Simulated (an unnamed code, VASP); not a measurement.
# Cross-check of ZnSe (Stilleite) between VASP and the unnamed code, part 2 of 2

Wanted: the spread between two codes on one cell, functional and k mesh. The cell is taken from a series of runs on this material, whose earlier steps may have relaxed, scaled, displaced or heated it; both programs get it as it stands.

VASP 6.6.1 and the unnamed code.

So far. Step 2 (VASP: single point, r2SCAN, spin-orbit coupling, pair 1): The run ends at a pressure of 0.08 GPa. Step 3 (unnamed code: single point, r2SCAN, spin-orbit coupling, pair …): The run ends at a pressure of -0.01 GPa.

### Step 5. VASP: single point, r2SCAN, spin-orbit coupling, pair 2

Level of this step: r2SCAN, spin-orbit coupling; plane waves and PAW (Zn, Se) (VASP).

A single point takes one fixed geometry, so differences don't come from the geometry; what else differs is listed under the comparison. The cell compared in this pair holds 44.70 Å³, against 45.50 Å³ for the pair before.

Contents of INCAR:

```
SYSTEM = ZnSe
PREC = Accurate
ENCUT = 550
EDIFF = 1E-06
NELM = 200
ISMEAR = 0
SIGMA = 0.02
LREAL = .FALSE.
ALGO = Normal
METAGGA = R2SCAN
LASPH = .TRUE.
LNONCOLLINEAR = .TRUE.
MAGMOM = 0 0 0 0 0 0
NBANDS = 30
GGA_COMPAT = .FALSE.
LSORBIT = .TRUE.
LORBIT = 11
LWAVE = .FALSE.
LCHARG = .FALSE.
ISIF = 2
EFERMI = MIDGAP
LMIXTAU = .TRUE.
KPAR = 2
```

Contents of POSCAR:

```
ZnSe
1.0
    0.0000000000      2.7767685495      2.8983969209
    2.7767685495      0.0000000000      2.8983969209
    2.7767685495      2.7767685495      0.0000000000
Zn Se
1 1
Direct
    0.0000000000      0.0000000000      0.0000000000
    0.7500000000      0.7500000000      0.7500000000
```

Contents of KPOINTS:

```
Automatic mesh
0
Gamma
6 6 6
0 0 0
```

The projector-augmented-wave data sets are Zn and Se (PBE family, release 64).

On the command line:

```sh
$ mpirun -np 2 vasp_ncl
```

Numbers of over 12 decimals in the logs are rounded to 6 here.

The program printed:

```text
[banner, memory and clock lines left out]
running    2 mpi-ranks, on    1 nodes
[...]
[... a notice as in an earlier step ...]

 LDA part: xc-table for (None), standard interpolation
 POSCAR, INCAR and KPOINTS ok, starting setup
[...]
entering main loop
       N       E                     dE             d eps       ncg     rms          rms(c)
DAV:   1     0.108221370970E+03    0.10822E+03   -0.87161E+03  2460   0.148E+03
DAV:   2    -0.141751059816E+02   -0.12240E+03   -0.11506E+03  2474   0.336E+02
DAV:   3    -0.274008329598E+02   -0.13226E+02   -0.13052E+02  2866   0.106E+02
DAV:   4    -0.276890064952E+02   -0.28817E+00   -0.28777E+00  2840   0.160E+01
[...]
DAV:  15    -0.249165562936E+02    0.19953E-05   -0.59251E-06  2690   0.371E-02    0.216E-03
DAV:  16    -0.249165616271E+02   -0.53336E-05   -0.19974E-06  2592   0.166E-02    0.290E-03
DAV:  17    -0.249165606468E+02    0.98032E-06   -0.62379E-07  1894   0.149E-02
   1 F= -.24916561E+02 E0= -.24916561E+02  d E =0.000000E+00  mag=     0.0000    -0.0000    -0.0000
```

From OUTCAR (step 5):

```text
  Total        0.5032657      0.5032657      0.0211469      0.0000000     -0.0000000     -0.0000000
  in kB       18.0401718     18.0401718      0.7580371      0.0000000     -0.0000000     -0.0000000
  external PRESSURE =      12.2794602 kB  Pullay stress =       0.0000000 kB

 POSITION                                       TOTAL-FORCE (eV/Angst)
 -----------------------------------------------------------------------------------
      0.00000      0.00000      0.00000         0.000000      0.000000      0.000000
      4.16515      4.16515      4.34760        -0.000000     -0.000000     -0.000000
 -----------------------------------------------------------------------------------
    total drift:                                0.001346      0.001346      0.001238

  FREE ENERGIE OF THE ION-ELECTRON SYSTEM (eV)
  ---------------------------------------------------
  free  energy   TOTEN  =       -24.9165606468 eV

  energy  without entropy=      -24.9165606468  energy(sigma->0) =      -24.91656065

 magnetization (x)
# of ion       s       p       d       tot
------------------------------------------
    1        0.000   0.000  -0.000   0.000
    2        0.000   0.000   0.000   0.000
--------------------------------------------------
tot          0.000   0.000  -0.000   0.000

 magnetization (y)
# of ion       s       p       d       tot
------------------------------------------
    1        0.000  -0.000   0.000  -0.000
    2        0.000   0.000   0.000   0.000
--------------------------------------------------
tot          0.000  -0.000   0.000  -0.000

 magnetization (z)
# of ion       s       p       d       tot
------------------------------------------
    1        0.000  -0.000  -0.000  -0.000
    2       -0.000   0.000  -0.000  -0.000
--------------------------------------------------
tot          0.000  -0.000  -0.000  -0.000

[... 3 further parts left out ...]
[key lines of the parts left out:]
E-fermi :   2.5181
```

The run ends at a pressure of 1.23 GPa.

### Step 6. The unnamed code: single point, r2SCAN, spin-orbit coupling, pair 2

The same cell, functional, mesh and smearing now go to the unnamed code, which takes its cutoff from its data sets.

The cell is taken from a series of runs on this material, whose earlier steps may have relaxed, scaled, displaced or heated it; both programs get it as it stands.

Contents of input.yaml:

```yaml
crystal:
  lattice:
    - [0.0, 2.7767685495, 2.8983969209]
    - [2.7767685495, 0.0, 2.8983969209]
    - [2.7767685495, 2.7767685495, 0.0]
  atoms:
    - { symbol: Zn, position: [0.0, 0.0, 0.0] }
    - { symbol: Se, position: [0.75, 0.75, 0.75] }
kpoints:
  mp_grid: { grid: [6, 6, 6] }
hamiltonian:
  xc: r2scan
  pseudopotentials: { kind: paw_fr, paw: { folder: soft_1 } }
scf:
  occupations: { method: gaussian, width: 0.02 }
output:
  forces: true
  stress: true
  eigenvalues: true
magnetization:
  noncollinear: true
  spin_orbit: true
```

On the command line:

```sh
$ dft run input.yaml --threads 4 --pin off --max-ram 9216MiB --backend cpu --events-out ev --progress --plain --runs-dir out
```

The program printed:

```text
[...]
Crystal: 2 atoms, lattice volume = 44.696 Å³
Basis set: ecut = 500 eV, 1131 PW (Γ), exchange–correlation on 120×120×120 points (64 copies of the dense FFT grid, shifted against one another)
Bands: 36, of which v1, the nominal top of the filled ones, is band 28 counted from 1 (27 counted from 0)
Symmetry: 8 space group operations + 8 with time reversal
[...]
k-point 0: bands = [... 24 lower, 6.5575, 6.5575, 6.6567, 6.6567, 8.4047, 8.4047, 12.7032, 12.7032, ... 4 higher]
  k-point 1: bands = [... 24 lower, 6.0674, 6.0781, 6.3487, 6.3616, 9.6029, 9.6046, 12.7971, 12.8233, ... 4 higher]
  k-point 2: bands = [... 24 lower, 5.5970, 5.5990, 5.9203, 5.9311, 9.6904, 9.6915, 13.3136, 13.3176, ... 4 higher]
  k-point 29: bands = [... 24 lower, 4.2492, 4.2492, 4.4253, 4.4253, 9.9267, 9.9267, 10.6321, 10.6321, ... 4 higher]
[key lines of the parts left out:]
SCF converged after 8 iterations
Magnetization: |M| = 0.0000 μB,  M = (+0.0000, +0.0000, +0.0000) μB
Free energy (F): -8799.985138 eV
Fermi energy:    7.530694 eV
P = ⅓ Tr σ = 1.1557 GPa (11.557 kbar)
```

The job ended after 28 s (4 threads of AMD EPYC (Zen 3), shared host; peak memory 0.74 GiB).

The run ends at a pressure of 1.16 GPa.

### Step 7. Side by side

What differs besides the data sets and the points named for the pairs above, as far as they apply: the data sets hold 28 valence electrons in the unnamed code (on its PAW fully relativistic soft_1 files) and 18 in VASP. Total energies have different zeros and are not compared.

Compared:

```tsv
quantity	unnamed code	VASP	difference
pressure (GPa)	1.16	1.23	-0.07
gap on the k mesh (eV)	1.748	1.755	-0.007
```

A gap on the mesh is an upper bound, since the band edges may lie between its points.

### Step 8. The unnamed code: single point, r2SCAN, spin-orbit coupling, pair 3

A single point takes one fixed geometry, so differences don't come from the geometry; what else differs is listed under the comparison. The cell compared in this pair holds 44.90 Å³, against 44.70 Å³ for the pair before.

The cell is taken from a series of runs on this material, whose earlier steps may have relaxed, scaled, displaced or heated it; both programs get it as it stands.

input.yaml, the sections that differ from step 6:

```yaml
crystal:
  lattice:
    - [0.0, 2.790935736, 2.882345859]
    - [2.790935736, 0.0, 2.882345859]
    - [2.790935736, 2.790935736, 0.0]
  atoms:
    - { symbol: Zn, position: [0.0, 0.0, 0.0] }
    - { symbol: Se, position: [0.75, 0.75, 0.75] }
# kpoints, hamiltonian, scf, output, magnetization: as in step 6
```

The program printed:

```text
[...]
Crystal: 2 atoms, lattice volume = 44.903 Å³
Basis set: ecut = 500 eV, 1131 PW (Γ), exchange–correlation on 120×120×120 points (64 copies of the dense FFT grid, shifted against one another)
Bands: 36, of which v1, the nominal top of the filled ones, is band 28 counted from 1 (27 counted from 0)
Symmetry: 8 space group operations + 8 with time reversal
[...]
k-point 0: bands = [... 24 lower, 6.5008, 6.5008, 6.5779, 6.5779, 8.3250, 8.3250, 12.6366, 12.6366, ... 4 higher]
  k-point 1: bands = [... 24 lower, 6.0183, 6.0262, 6.2766, 6.2894, 9.5247, 9.5260, 12.7543, 12.7761, ... 4 higher]
  k-point 2: bands = [... 24 lower, 5.5594, 5.5610, 5.8413, 5.8525, 9.6251, 9.6259, 13.2828, 13.2860, ... 4 higher]
  k-point 29: bands = [... 24 lower, 4.1611, 4.1611, 4.3360, 4.3360, 9.8324, 9.8324, 10.4978, 10.4978, ... 4 higher]
[key lines of the parts left out:]
SCF converged after 8 iterations
Magnetization: |M| = 0.0000 μB,  M = (+0.0000, +0.0000, +0.0000) μB
Free energy (F): -8799.989422 eV
Fermi energy:    7.451471 eV
P = ⅓ Tr σ = 0.8506 GPa (8.506 kbar)
```

Run time: 31 s. Hardware: 4 threads of AMD EPYC (Zen 3), shared host; peak memory 0.74 GiB.

The run ends at a pressure of 0.85 GPa.

### Step 9. VASP: single point, r2SCAN, spin-orbit coupling, pair 3

The same cell, functional, mesh and smearing now go to VASP, with its own data sets.

INCAR is that of step 5.

Contents of POSCAR:

```
ZnSe
1.0
    0.0000000000      2.7909357360      2.8823458590
    2.7909357360      0.0000000000      2.8823458590
    2.7909357360      2.7909357360      0.0000000000
Zn Se
1 1
Direct
    0.0000000000      0.0000000000      0.0000000000
    0.7500000000      0.7500000000      0.7500000000
```

KPOINTS is that of step 5.

On the command line:

```sh
$ mpirun -np 2 vasp_ncl
```

The program printed:

```text
[... set-up lines as in an earlier step ...]
 entering main loop
       N       E                     dE             d eps       ncg     rms          rms(c)
DAV:   1     0.109374024075E+03    0.10937E+03   -0.86703E+03  2460   0.147E+03
DAV:   2    -0.136732597111E+02   -0.12305E+03   -0.11545E+03  2472   0.339E+02
DAV:   3    -0.273864254045E+02   -0.13713E+02   -0.13515E+02  2876   0.108E+02
DAV:   4    -0.276951929624E+02   -0.30877E+00   -0.30827E+00  2842   0.165E+01
[...]
DAV:  15    -0.249208200581E+02    0.21628E-05   -0.60111E-06  2710   0.368E-02    0.218E-03
DAV:  16    -0.249208255709E+02   -0.55128E-05   -0.20261E-06  2568   0.163E-02    0.290E-03
DAV:  17    -0.249208245821E+02    0.98872E-06   -0.61166E-07  1912   0.147E-02
   1 F= -.24920825E+02 E0= -.24920825E+02  d E =0.000000E+00  mag=    -0.0000     0.0000    -0.0000
```

OUTCAR, selected parts (step 9):

```text
  Total        0.3751162      0.3751162      0.0176991      0.0000000      0.0000000      0.0000000
  in kB       13.3844522     13.3844522      0.6315167      0.0000000      0.0000000      0.0000000
  external PRESSURE =       9.1334737 kB  Pullay stress =       0.0000000 kB

 POSITION                                       TOTAL-FORCE (eV/Angst)
 -----------------------------------------------------------------------------------
      0.00000      0.00000      0.00000         0.000000      0.000000     -0.000000
      4.18640      4.18640      4.32352        -0.000000     -0.000000      0.000000
 -----------------------------------------------------------------------------------
    total drift:                                0.001139      0.001139      0.001312

  FREE ENERGIE OF THE ION-ELECTRON SYSTEM (eV)
  ---------------------------------------------------
  free  energy   TOTEN  =       -24.9208245821 eV

  energy  without entropy=      -24.9208245821  energy(sigma->0) =      -24.92082458

 magnetization (x)
# of ion       s       p       d       tot
------------------------------------------
    1       -0.000  -0.000   0.000  -0.000
    2        0.000   0.000  -0.000   0.000
--------------------------------------------------
tot         -0.000  -0.000  -0.000  -0.000

 magnetization (y)
# of ion       s       p       d       tot
------------------------------------------
    1        0.000   0.000   0.000   0.000
    2       -0.000   0.000   0.000  -0.000
--------------------------------------------------
tot          0.000   0.000   0.000   0.000

 magnetization (z)
# of ion       s       p       d       tot
------------------------------------------
    1        0.000   0.000  -0.000   0.000
    2        0.000  -0.000   0.000  -0.000
--------------------------------------------------
tot          0.000  -0.000  -0.000   0.000

[... 1 part as in an earlier step ...]

[... 2 further parts left out ...]
[key lines of the parts left out:]
E-fermi :   2.4617
```

The run ends at a pressure of 0.91 GPa.

### Step 10. Differences

What differs besides the data sets and the points named for the pairs above, as far as they apply: the data sets hold 28 valence electrons in the unnamed code (on its PAW fully relativistic soft_1 files) and 18 in VASP. Total energies have different zeros and are not compared.

Compared:

```tsv
quantity	unnamed code	VASP	difference
pressure (GPa)	0.85	0.91	-0.06
gap on the k mesh (eV)	1.747	1.754	-0.006
```

A gap on the mesh is an upper bound, since the band edges may lie between its points.

### Step 11. Outcome

```yaml
difference_in_gap_on_the_k_mesh_single_point_r2scan_spin_orbit_coupling_pair_1: -0.0053 eV
difference_in_gap_on_the_k_mesh_single_point_r2scan_spin_orbit_coupling_pair_2: -0.0069 eV
difference_in_gap_on_the_k_mesh_single_point_r2scan_spin_orbit_coupling_pair_3: -0.0064 eV
```

In words: The difference in gap on the k mesh is -0.0069 eV (single point, r2SCAN, spin-orbit coupling, pair 2), within the 0.08 eV picked in this series as the mark of a large difference. The data sets hold unlike numbers of valence electrons (28 in the unnamed code and 18 in VASP), so part of the differences may come from the potentials. 3 further pairs of this series are not shown here. Such differences can come from data sets, numerical settings and the points named under the comparisons, not from the functional's error against experiment.

[Lines on the potential files, build, host, timing and source positions are cut from VASP's logs without a mark.]

[Logs are printed without paths, hosts, clocks, repeated set-up lines and the standing remarks that a program may print on its own settings, such as how far it seeks lower states.]

[Hosts, paths, dates, database ids (printed as entryN), source tags and the programs' standing remarks are cut or masked in the printed files.]

[VASP runs that did not converge can be left out without a line of their own.]
